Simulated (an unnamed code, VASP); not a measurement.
## CeAs in two plane-wave programs

Wanted: the spread between two codes on one cell, functional and k mesh. The cell is taken from a series of VASP runs on this material, whose earlier steps may have relaxed, scaled or displaced it; both programs get it as it stands.

Program: the unnamed code. Level of theory: plane waves, with VASP 6.6.1 beside it; zone-centre phonons at PBEsol. Results are calculated unless marked as measured.

## Step 1: The starting structure

It takes space group Fm-3m (No. 225, cubic). Conventional cell: a = 5.860 Å, b = 5.860 Å, c = 5.860 Å, α = 90.00°, β = 90.00°, γ = 90.00°. Nearest to Ce lie 6 As at 2.93 Å. Nearest to As lie 6 Ce at 2.93 Å. Farther neighbours are not listed.

Coordinates:

```
Ce As
1.0
     0.00000    2.93013    2.93013
     2.93013    0.00000    2.93013
     2.93013    2.93013    0.00000
Ce As
1 1
Direct
  0.00000 0.00000 0.00000
  0.50000 0.50000 0.50000
```

## Step 2: VASP: zone-centre phonons, PBEsol

Second derivatives magnify differences that forces hide, and they need a tight electronic threshold.

Lines of VASP's logs that name or quote its potential files are left out.

File INCAR:

```
SYSTEM = CeAs
PREC = Accurate
ENCUT = 500
EDIFF = 1E-08
NELM = 100
ISMEAR = 0
SIGMA = 0.05
LREAL = .FALSE.
ALGO = Normal
GGA = PS
NBANDS = 14
LASPH = .TRUE.
LORBIT = 11
LWAVE = .FALSE.
LCHARG = .FALSE.
KPAR = 4
IBRION = 8
ISIF = 2
```

File POSCAR:

```
CeAs
1.0
    0.0000000000      2.9301313728      2.9301313728
    2.9301313728      0.0000000000      2.9301313728
    2.9301313728      2.9301313728      0.0000000000
Ce As
1 1
Direct
    0.0000000000      0.0000000000      0.0000000000
    0.5000000000      0.5000000000      0.5000000000
```

File KPOINTS:

```
Automatic mesh
0
Gamma
12 12 12
0 0 0
```

Potentials, in the order of the species: Ce and As (PBE family, release 64).

Started as:

```bash
$ mpirun -np 4 vasp_std
```

Numbers of over 12 decimals in the logs are rounded to 6 here.

Output:

```text
[banner, memory and clock lines left out]
running    4 mpi-ranks, on    1 nodes
 distrk:  each k-point on    1 cores,    4 groups
 distr:  one band on    1 cores,    1 groups

 POSCAR found type information on POSCAR CeAs
 POSCAR found :  2 types and       2 ions
|                                                                             |
|               ----> ADVICE to this user running VASP <----                  |
|                                                                             |
|     You enforced a specific xc type in the INCAR file but a different       |
|     [... a line on the potential file left out ...]
|     I HOPE YOU KNOW WHAT YOU ARE DOING!                                     |
|                                                                             |

 LDA part: xc-table for (Slater+PW92), standard interpolation
 POSCAR, INCAR and KPOINTS ok, starting setup
 FFT: planning ... GRIDC
 FFT: planning ... GRID_SOFT
 FFT: planning ... GRID
 WAVECAR not read
 entering main loop
       N       E                     dE             d eps       ncg     rms          rms(c)
DAV:   1     0.130239461531E+03    0.13024E+03   -0.66314E+03  2016   0.128E+03
DAV:   2    -0.162084486802E+01   -0.13186E+03   -0.12296E+03  2754   0.206E+02
DAV:   3    -0.144464110979E+02   -0.12826E+02   -0.12510E+02  2428   0.925E+01
DAV:   4    -0.150642868792E+02   -0.61788E+00   -0.57596E+00  3484   0.172E+01
DAV:   5    -0.150909563733E+02   -0.26669E-01   -0.26642E-01  2912   0.340E+00    0.911E+00
DAV:   6    -0.154271275504E+02   -0.33617E+00   -0.20069E+01  3098   0.247E+01    0.995E+00
DAV:   7    -0.145346193175E+02    0.89251E+00   -0.15644E+01  3316   0.315E+01    0.402E+00
DAV:   8    -0.144177594879E+02    0.11686E+00   -0.71576E-01  3134   0.533E+00    0.101E+00
DAV:   9    -0.144101222465E+02    0.76372E-02   -0.14873E-01  3672   0.234E+00    0.330E-01
DAV:  10    -0.144106719724E+02   -0.54973E-03   -0.47477E-03  2766   0.454E-01    0.185E-01
DAV:  11    -0.144107811411E+02   -0.10917E-03   -0.12423E-03  3788   0.198E-01    0.839E-02
DAV:  12    -0.144107084196E+02    0.72722E-04   -0.36345E-04  3214   0.138E-01    0.291E-02
DAV:  13    -0.144107037592E+02    0.46604E-05   -0.17970E-05  3812   0.275E-02    0.128E-02
DAV:  14    -0.144107023964E+02    0.13628E-05   -0.60815E-06  3330   0.144E-02    0.257E-03
DAV:  15    -0.144107022251E+02    0.17132E-06   -0.63308E-07  3820   0.476E-03    0.129E-03
DAV:  16    -0.144107021291E+02    0.96044E-07   -0.84216E-08  3124   0.211E-03    0.444E-04
DAV:  17    -0.144107021093E+02    0.19749E-07   -0.35369E-09  1886   0.506E-04    0.375E-04
DAV:  18    -0.144107021040E+02    0.53349E-08   -0.56811E-09  1880   0.431E-04
   1 F= -.14410702E+02 E0= -.14407110E+02  d E =-.718503E-02
 Linear response reoptimize wavefunctions to high precision
DAV:   1    -0.144107021031E+02    0.89449E-09   -0.68235E-09  2828   0.486E-04
DAV:   2    -0.144107021032E+02   -0.77534E-10   -0.31306E-10  1722   0.173E-04
 Linear response DOF=           2
 Linear response progress:
  Degree of freedom:   1/  2
       N       E                     dE             d eps       ncg     rms          rms(c)
RMM:   1    -0.336525949106E+00   -0.33653E+00   -0.33428E-02  8908   0.633E+00
RMM:   2    -0.338791309455E+00   -0.22654E-02   -0.56351E-02  9618   0.168E+00    0.207E-01
RMM:   3    -0.340862763924E+00   -0.20715E-02   -0.23438E-02 10449   0.679E-01    0.556E-02
RMM:   4    -0.342079375002E+00   -0.12166E-02   -0.40845E-03 11257   0.329E-01    0.236E-02
RMM:   5    -0.343165081419E+00   -0.10857E-02   -0.64661E-03 11690   0.219E-01    0.631E-02
RMM:   6    -0.343412774369E+00   -0.24769E-03   -0.10143E-03 12107   0.138E-01    0.839E-02
RMM:   7    -0.343946518177E+00   -0.53374E-03   -0.11460E-03 11420   0.107E-01    0.618E-02
RMM:   8    -0.344303469098E+00   -0.35695E-03   -0.40347E-04 12066   0.784E-02    0.387E-02
RMM:   9    -0.344444137490E+00   -0.14067E-03   -0.34971E-04 12272   0.576E-02    0.377E-02
RMM:  10    -0.344534556845E+00   -0.90419E-04   -0.17469E-04 12416   0.451E-02    0.344E-02
RMM:  11    -0.344777305095E+00   -0.24275E-03   -0.11709E-04 11511   0.415E-02    0.668E-03
RMM:  12    -0.344874153841E+00   -0.96849E-04   -0.94294E-05 12041   0.320E-02    0.785E-04
RMM:  13    -0.344870682322E+00    0.34715E-05   -0.49774E-05 12332   0.238E-02    0.339E-03
RMM:  14    -0.344881792243E+00   -0.11110E-04   -0.43658E-05 12130   0.192E-02    0.430E-03
RMM:  15    -0.344902579177E+00   -0.20787E-04   -0.26380E-05 12148   0.155E-02    0.312E-03
RMM:  16    -0.344921182217E+00   -0.18603E-04   -0.22928E-05 12075   0.126E-02    0.240E-03
RMM:  17    -0.344922409472E+00   -0.12273E-05   -0.14158E-05 12607   0.992E-03    0.369E-03
RMM:  18    -0.344919867366E+00    0.25421E-05   -0.12443E-05 12136   0.806E-03    0.545E-03
RMM:  19    -0.344921087283E+00   -0.12199E-05   -0.84400E-06 12178   0.644E-03    0.623E-03
RMM:  20    -0.344918939750E+00    0.21475E-05   -0.82812E-06 11978   0.528E-03    0.733E-03
RMM:  21    -0.344919363682E+00   -0.42393E-06   -0.56156E-06 12238   0.428E-03    0.780E-03
RMM:  22    -0.344918695838E+00    0.66784E-06   -0.51295E-06 11693   0.354E-03    0.844E-03
RMM:  23    -0.344918330058E+00    0.36578E-06   -0.38495E-06 11303   0.294E-03    0.872E-03
 first order change of Fermi-energy  -0.50965E-04
 force on displaced ion       1 direction 1 :  -6.661   0.000   0.000
 Linear response progress:
  Degree of freedom:   2/  2
       N       E                     dE             d eps       ncg     rms          rms(c)
RMM:   1    -0.475307847694E-01   -0.47531E-01    0.32927E-02 11650   0.104E+00
RMM:   2    -0.454001590987E-01    0.21306E-02   -0.84827E-03  8447   0.502E-01    0.643E-02
RMM:   3    -0.459377314055E-01   -0.53757E-03   -0.27444E-03  9857   0.165E-01    0.435E-02
RMM:   4    -0.466863095797E-01   -0.74858E-03   -0.58664E-04  9096   0.140E-01    0.174E-02
RMM:   5    -0.464740381910E-01    0.21227E-03   -0.12978E-04  9253   0.571E-02    0.775E-03
RMM:   6    -0.464286610133E-01    0.45377E-04   -0.75239E-05 10165   0.403E-02    0.661E-03
RMM:   7    -0.464659975877E-01   -0.37337E-04   -0.23529E-05 10393   0.192E-02    0.245E-03
RMM:   8    -0.464755653164E-01   -0.95677E-05   -0.58126E-06 11868   0.788E-03    0.161E-03
RMM:   9    -0.464864984105E-01   -0.10933E-04   -0.32911E-06 11166   0.560E-03    0.766E-04
RMM:  10    -0.464883689869E-01   -0.18706E-05    0.34293E-06 11687   0.289E-03    0.309E-04
RMM:  11    -0.464896215620E-01   -0.12526E-05   -0.12947E-06 12342   0.166E-03    0.101E-04
RMM:  12    -0.464890996384E-01    0.52192E-06   -0.13634E-06 12277   0.984E-04    0.770E-05
RMM:  13    -0.464886572805E-01    0.44236E-06   -0.58653E-07 12076   0.704E-04    0.569E-05
RMM:  14    -0.464888333689E-01   -0.17609E-06   -0.94401E-07 11949   0.497E-04    0.327E-05
RMM:  15    -0.464891327441E-01   -0.29938E-06   -0.35002E-07 12201   0.369E-04    0.222E-05
RMM:  16    -0.464891658904E-01   -0.33146E-07   -0.29830E-08 12474   0.278E-04    0.143E-05
RMM:  17    -0.464892181873E-01   -0.52297E-07   -0.15238E-07 12152   0.222E-04    0.128E-05
RMM:  18    -0.464893025696E-01   -0.84382E-07   -0.60629E-08 11990   0.189E-04    0.275E-05
RMM:  19    -0.464892501564E-01    0.52413E-07   -0.16499E-08 11941   0.158E-04    0.312E-05
RMM:  20    -0.464892606933E-01   -0.10537E-07   -0.73963E-08 12290   0.133E-04    0.292E-05
RMM:  21    -0.464892576995E-01    0.29938E-08   -0.12664E-08 12189   0.115E-04    0.384E-05
 first order change of Fermi-energy  -0.24670E-03
 force on displaced ion       2 direction 1 :  -6.664   0.000   0.000
 Linear response finished
```

Parts of OUTCAR (step 2):

```text
ion  position               nearest neighbor table
   1  0.000  0.000  0.000-   2 2.93   2 2.93   2 2.93   2 2.93   2 2.93   2 2.93
   2  0.500  0.500  0.500-   1 2.93   1 2.93   1 2.93   1 2.93   1 2.93   1 2.93

  LATTYP: Found a face centered cubic cell.
 ALAT       =     5.8602627456

 Subroutine GETGRP returns: Found 48 space group operations
 (whereof 48 operations were pure point group operations)

The static configuration has the point symmetry O_h .

 Found     72 irreducible k-points:

   k-points           NKPTS =     72   k-points in BZ     NKDIM =     72   number of bands    NBANDS=     14

   dimension x,y,z NGX =    30 NGY =   30 NGZ =   30
   dimension x,y,z NGXF=    60 NGYF=   60 NGZF=   60

   ENCUT  =  500.0 eV  36.75 Ry    6.06 a.u.   7.56  7.56  7.56*2*pi/ulx,y,z

   NELECT =      17.0000    total number of electrons

 k-points in reciprocal lattice and weights: Automatic mesh
   0.00000000  0.00000000  0.00000000       0.001
   0.08333333  0.00000000  0.00000000       0.005
   0.16666667  0.00000000  0.00000000       0.005
   0.25000000  0.00000000  0.00000000       0.005
   0.33333333  0.00000000  0.00000000       0.005
   0.41666667  0.00000000  0.00000000       0.005
   0.50000000  0.00000000  0.00000000       0.002
   0.08333333  0.08333333  0.00000000       0.003
   0.16666667  0.08333333  0.00000000       0.014
[...]
-0.33333333  0.50000000  0.16666667       0.007
  -0.25000000  0.50000000  0.25000000       0.003

 average (electrostatic) potential at core
       1 -77.4327       2 -46.9379

  Total       -0.0047463     -0.0047463     -0.0047463      0.0000000      0.0000000     -0.0000000
  in kB       -0.1511373     -0.1511373     -0.1511373      0.0000000      0.0000000     -0.0000000
  external PRESSURE =      -0.1511373 kB  Pullay stress =       0.0000000 kB

  energy-cutoff  :      500.00
  volume of cell :       50.31
      direct lattice vectors                 reciprocal lattice vectors
     0.000000000  2.930131373  2.930131373    -0.170640813  0.170640813  0.170640813
     2.930131373  0.000000000  2.930131373     0.170640813 -0.170640813  0.170640813
     2.930131373  2.930131373  0.000000000     0.170640813  0.170640813 -0.170640813

 POSITION                                       TOTAL-FORCE (eV/Angst)
 -----------------------------------------------------------------------------------
      0.00000      0.00000      0.00000        -0.000000     -0.000000      0.000000
      2.93013      2.93013      2.93013         0.000000      0.000000     -0.000000
 -----------------------------------------------------------------------------------
    total drift:                               -0.000000      0.000000      0.000000

 Eigenvectors and eigenvalues of the dynamical matrix
 ----------------------------------------------------

   1 f  =    5.775537 THz    36.288770 2PiTHz  192.651181 cm-1    23.885691 meV
             X         Y         Z           dx          dy          dz
      0.000000  0.000000  0.000000     0.000000    0.590200    0.000000
      2.930131  2.930131  2.930131     0.000000   -0.807257    0.000000

   2 f  =    5.775537 THz    36.288770 2PiTHz  192.651181 cm-1    23.885691 meV
             X         Y         Z           dx          dy          dz
      0.000000  0.000000  0.000000    -0.590200    0.000000    0.000000
      2.930131  2.930131  2.930131     0.807257    0.000000    0.000000

   3 f  =    5.775537 THz    36.288770 2PiTHz  192.651181 cm-1    23.885691 meV
             X         Y         Z           dx          dy          dz
      0.000000  0.000000  0.000000     0.000000    0.000000   -0.590200
      2.930131  2.930131  2.930131     0.000000    0.000000    0.807257

   4 f/i=    0.000474 THz     0.002980 2PiTHz    0.015820 cm-1     0.001961 meV
             X         Y         Z           dx          dy          dz
      0.000000  0.000000  0.000000     0.807257    0.000000    0.000000
      2.930131  2.930131  2.930131     0.590200    0.000000    0.000000

   5 f/i=    0.000474 THz     0.002980 2PiTHz    0.015820 cm-1     0.001961 meV
             X         Y         Z           dx          dy          dz
      0.000000  0.000000  0.000000     0.000000   -0.807257    0.000000
      2.930131  2.930131  2.930131     0.000000   -0.590200    0.000000

   6 f/i=    0.000474 THz     0.002980 2PiTHz    0.015820 cm-1     0.001961 meV
             X         Y         Z           dx          dy          dz
      0.000000  0.000000  0.000000     0.000000    0.000000    0.807257
      2.930131  2.930131  2.930131     0.000000    0.000000    0.590200

 ELASTIC MODULI CONTR FROM IONIC RELAXATION (kBar)
 Direction    XX          YY          ZZ          XY          YZ          ZX
 --------------------------------------------------------------------------------
 XX           0.0000      0.0000      0.0000      0.0000      0.0000      0.0000
 YY           0.0000      0.0000      0.0000      0.0000      0.0000      0.0000
 ZZ           0.0000      0.0000      0.0000      0.0000      0.0000      0.0000
 XY           0.0000      0.0000      0.0000      0.0000      0.0000      0.0000
 YZ           0.0000      0.0000      0.0000      0.0000      0.0000      0.0000
 ZX           0.0000      0.0000      0.0000      0.0000      0.0000      0.0000
 --------------------------------------------------------------------------------
```

This run has no spin polarisation, so a moment on Ce, if there is one, isn't seen. Its electron count is odd, so without a moment it is a metal by construction. Energies printed during the response cycles are not total energies of the cell. Without U or exact exchange, f electrons of an open shell come out too delocalised.

(Part 1 of 2 ends here.)

[Lines on the potential files, build, host, timing and source positions are cut from VASP's logs without a mark.]

[Logs are printed without paths, hosts, clocks, repeated set-up lines and the standing remarks that a program may print on its own settings, such as how far it seeks lower states.]

[Hosts, paths, dates, database ids (printed as entryN), source tags and the programs' standing remarks are cut or masked in the printed files.]
